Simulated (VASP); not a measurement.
# ScBPd3 (Pm-3m) in VASP: notebook, part 2 of 2

VASP 6.6.1. Earlier steps stand in the parts before.

## (3) Single point, PBEsol

This run uses another cell than the first one, of 14.53 Å³/atom.

The input, INCAR:

```
PREC     = Accurate       # precision mode
ENCUT    = 500            # plane-wave cutoff, eV
EDIFF    = 1E-6           # SCF threshold, eV
ISMEAR   = 0              # smearing method
SIGMA    = 0.05           # smearing width, eV
LREAL    = F              # projectors in reciprocal space
LASPH    = T              # aspherical terms in the spheres
NELM     = 120            # most SCF steps
ALGO     = Normal         # electronic algorithm
ISIF     = 2              # what is computed and relaxed
LWAVE    = F              # write WAVECAR
LCHARG   = F              # write CHGCAR
GGA      = PS             # functional
NBANDS   = 30             # bands
GGA_COMPAT= F
```

The input, KPOINTS:

```
Automatic mesh
0
Gamma
  10 10 10
```

The input, POSCAR:

```
ScBPd3
1.0
    4.1730992383      0.0000000000      0.0000000000
    0.0000000000      4.1730992383      0.0000000000
    0.0000000000      0.0000000000      4.1730992383
Sc B Pd
1 1 3
Direct
    0.0000000000      0.0000000000      0.0000000000
    0.5000000000      0.5000000000      0.5000000000
    0.0000000000      0.5000000000      0.5000000000
    0.5000000000      0.5000000000      0.0000000000
    0.5000000000      0.0000000000      0.5000000000
```

Potentials or basis: VASP PAW PBE potentials, release 64 (Sc_sv, B, Pd).

Run with:

```
> cat potpaw_PBE.64/Sc_sv/POTCAR potpaw_PBE.64/B/POTCAR potpaw_PBE.64/Pd/POTCAR > POTCAR
> mpirun -np 1 vasp_std > vasp.out
```

Wall time 94 s (1 thread of Intel Xeon 8259CL, shared host); peak memory 0.25 GiB.

It converged, with:

| Item | Value |
| --- | --- |
| Free energy | -34.3192 eV |
| Pressure | 0.1 GPa |
| Band gap on the k mesh | zero (bands 22 and 23 overlap by 1.80 eV) |

Levels at points of the mesh, in eV from the Fermi level:
| k point | band 20 | band 21 | band 22 | band 23 | band 24 | band 25 |
| --- | --- | --- | --- | --- | --- | --- |
| (0.00, 0.00, 0.00) | -1.57 | -1.57 | -1.57 | -1.56 | 1.31 | 1.31 |
| (0.50, 0.00, 0.00) | -2.37 | -1.57 | 0.24 | 0.24 | 1.00 | 1.49 |
| (0.50, 0.50, 0.00) | -2.49 | -1.61 | -0.31 | -0.31 | 0.91 | 0.91 |
| (0.50, 0.50, 0.50) | -1.70 | -0.22 | -0.22 | -0.22 | 0.35 | 0.35 |

Caveat: the PAW data sets were made with another functional, which shifts forces and pressure a little.

## (4) Single point, PBEsol

This run uses another cell than the first one, of 14.53 Å³/atom.

The input, INCAR:

```
SYSTEM = ScBPd3
  PREC = Accurate
  ENCUT = 500
  EDIFF = 1E-6
  ISMEAR = 0
  SIGMA = 0.05
  LREAL = .False.
  LASPH = .True.
  NELM = 120
  ALGO = Normal
  ISIF = 2
  LWAVE = .False.
  LCHARG = .False.
  GGA = PS
  NBANDS = 30
  GGA_COMPAT = .False.
```

The input, KPOINTS:

```
Automatic mesh
0
Gamma
  10 10 10
  0 0 0
```

POSCAR is that of step 3.

Run with:

```
> cat potpaw_PBE.64/Sc_sv/POTCAR potpaw_PBE.64/B/POTCAR potpaw_PBE.64/Pd/POTCAR > POTCAR
> mpirun -np 1 vasp_std > vasp.out
```

Wall time 99 s (1 thread of Intel Xeon 8259CL, shared host); peak memory 0.25 GiB.

Results (log left out):

```yaml
Free_energy: -34.3192 eV
Pressure: 0.1 GPa
Band_gap_on_the_k_mesh: zero (bands 22 and 23 overlap by 1.80 eV)
```

Levels at points of the mesh, in eV from the Fermi level:
```csv
k point,band 20,band 21,band 22,band 23,band 24,band 25
"(0.00, 0.00, 0.00)",-1.57,-1.57,-1.57,-1.56,1.31,1.31
"(0.50, 0.00, 0.00)",-2.37,-1.57,0.24,0.24,1.00,1.49
"(0.50, 0.50, 0.00)",-2.49,-1.61,-0.31,-0.31,0.91,0.91
"(0.50, 0.50, 0.50)",-1.70,-0.22,-0.22,-0.22,0.35,0.35
```

Caveat: the PAW data sets were made with another functional, which shifts forces and pressure a little.

## (5) Single point, PBEsol

This run uses another cell than the first one, of 14.75 Å³/atom.

The input, INCAR:

```
SYSTEM = ScBPd3
PREC = Accurate
ENCUT = 500
EDIFF = 1E-6
ISMEAR = 0
SIGMA = 0.05
LREAL = .False.
LASPH = .True.
NELM = 120
ALGO = Normal
ISIF = 2
LWAVE = .False.
LCHARG = .True.
GGA = PS
LELF = .True.
LVHAR = .True.
NBANDS = 30
GGA_COMPAT = .False.
```

The input, KPOINTS:

```
regular mesh
0
Gamma
  10 10 10
  0 0 0
```

Edit POSCAR of step 4 so:

```diff
@@ -2,5 +2,5 @@
 1.0
-    4.1730992383      0.0000000000      0.0000000000
-    0.0000000000      4.1730992383      0.0000000000
-    0.0000000000      0.0000000000      4.1730992383
+    4.1938612678      0.0000000000      0.0000000000
+    0.0000000000      4.1938612678      0.0000000000
+    0.0000000000      0.0000000000      4.1938612678
 Sc B Pd
```

Potentials or basis: VASP PAW PBE potentials, release 64 (Sc_sv, B, Pd).

Run with:

```
> cat potpaw_PBE.64/Sc_sv/POTCAR potpaw_PBE.64/B/POTCAR potpaw_PBE.64/Pd/POTCAR > POTCAR
> mpirun -np 1 vasp_std > vasp.out
```

OUTCAR:

```text
SYSTEM = ScBPd3
   PREC = Accurate
   ENCUT = 500
   EDIFF = 1E-6
   ISMEAR = 0
   LREAL = .False.
   LASPH = .True.
   NELM = 120
   ISIF = 2
   GGA = PS

 ion  position               nearest neighbor table
   1  0.000  0.000  0.000-   3 2.97   4 2.97   5 2.97   3 2.97   5 2.97   3 2.97   4 2.97   3 2.97
                             4 2.97   5 2.97   5 2.97   4 2.97
   2  0.500  0.500  0.500-   3 2.10   4 2.10   5 2.10   4 2.10   5 2.10   3 2.10
   3  0.000  0.500  0.500-   2 2.10   2 2.10   4 2.97   5 2.97   1 2.97   4 2.97   1 2.97   5 2.97
[... 1002 lines left out ...]
  -------------------------------------------------------------------------------------
  Total       -1.0814241     -1.0814241     -1.0814241      0.0000000      0.0000000      0.0000000
  in kB      -23.4889966    -23.4889966    -23.4889966      0.0000000      0.0000000      0.0000000
  external PRESSURE =     -23.4889966 kB  Pullay stress =       0.0000000 kB

 VOLUME and BASIS-vectors are now :
 -----------------------------------------------------------------------------
  energy-cutoff  :      500.00
  volume of cell :       73.76
      direct lattice vectors                 reciprocal lattice vectors
     4.193861268  0.000000000  0.000000000     0.238443748  0.000000000  0.000000000
     0.000000000  4.193861268  0.000000000     0.000000000  0.238443748  0.000000000
     0.000000000  0.000000000  4.193861268     0.000000000  0.000000000  0.238443748

 POSITION                                       TOTAL-FORCE (eV/Angst)
 -----------------------------------------------------------------------------------
      0.00000      0.00000      0.00000         0.000000      0.000000      0.000000
      2.09693      2.09693      2.09693         0.000000      0.000000      0.000000
      0.00000      2.09693      2.09693         0.000000      0.000000      0.000000
      2.09693      2.09693      0.00000         0.000000      0.000000      0.000000
      2.09693      0.00000      2.09693         0.000000      0.000000      0.000000
 -----------------------------------------------------------------------------------
    total drift:                                0.000000     -0.000000     -0.000000

  FREE ENERGIE OF THE ION-ELECTRON SYSTEM (eV)
  ---------------------------------------------------
  free  energy   TOTEN  =       -34.3121346826 eV

  energy  without entropy=      -34.3078141298  energy(sigma->0) =      -34.30997441
```

It took 70 s on 1 thread of Intel Xeon 8259CL, shared host; peak memory 0.25 GiB.

Results:

```yaml
Free_energy: -34.3121 eV
Pressure: -2.3 GPa
Band_gap_on_the_k_mesh: zero (bands 22 and 23 overlap by 1.79 eV)
```

Levels at points of the mesh, in eV from the Fermi level:
```csv
k point,band 19,band 20,band 21,band 22,band 23,band 24,band 25,band 26
"(0.00, 0.00, 0.00)",-1.64,-1.56,-1.56,-1.56,-1.54,1.28,1.28,2.24
"(0.50, 0.00, 0.00)",-2.76,-2.33,-1.55,0.24,0.24,0.98,1.47,1.85
"(0.50, 0.50, 0.00)",-2.70,-2.45,-1.57,-0.32,-0.32,0.90,0.90,1.48
"(0.50, 0.50, 0.50)",-1.67,-1.67,-0.20,-0.20,-0.20,0.34,0.34,0.34
```

Caveat: the PAW data sets were made with another functional, which shifts forces and pressure a little.

## (6) The runs side by side

```csv
cell,gap on the mesh (eV),pressure (GPa)
"a = 4.152 Å, 5 atoms",none,2.9
"a = 4.173 Å, 5 atoms",none,0.1
"a = 4.194 Å, 5 atoms",none,-2.3
```

Alike in all rows: task single point; level PBEsol; potentials or basis VASP PAW PBE potentials, release 64 (Sc_sv, B, Pd); no spin polarisation; k mesh 10 × 10 × 10; cutoff (eV) 500; smearing gaussian 0.05 eV.

Caveats: the PAW data sets were made with another functional, which shifts forces and pressure a little.

Absolute energies hang on the potentials; compare differences alone.
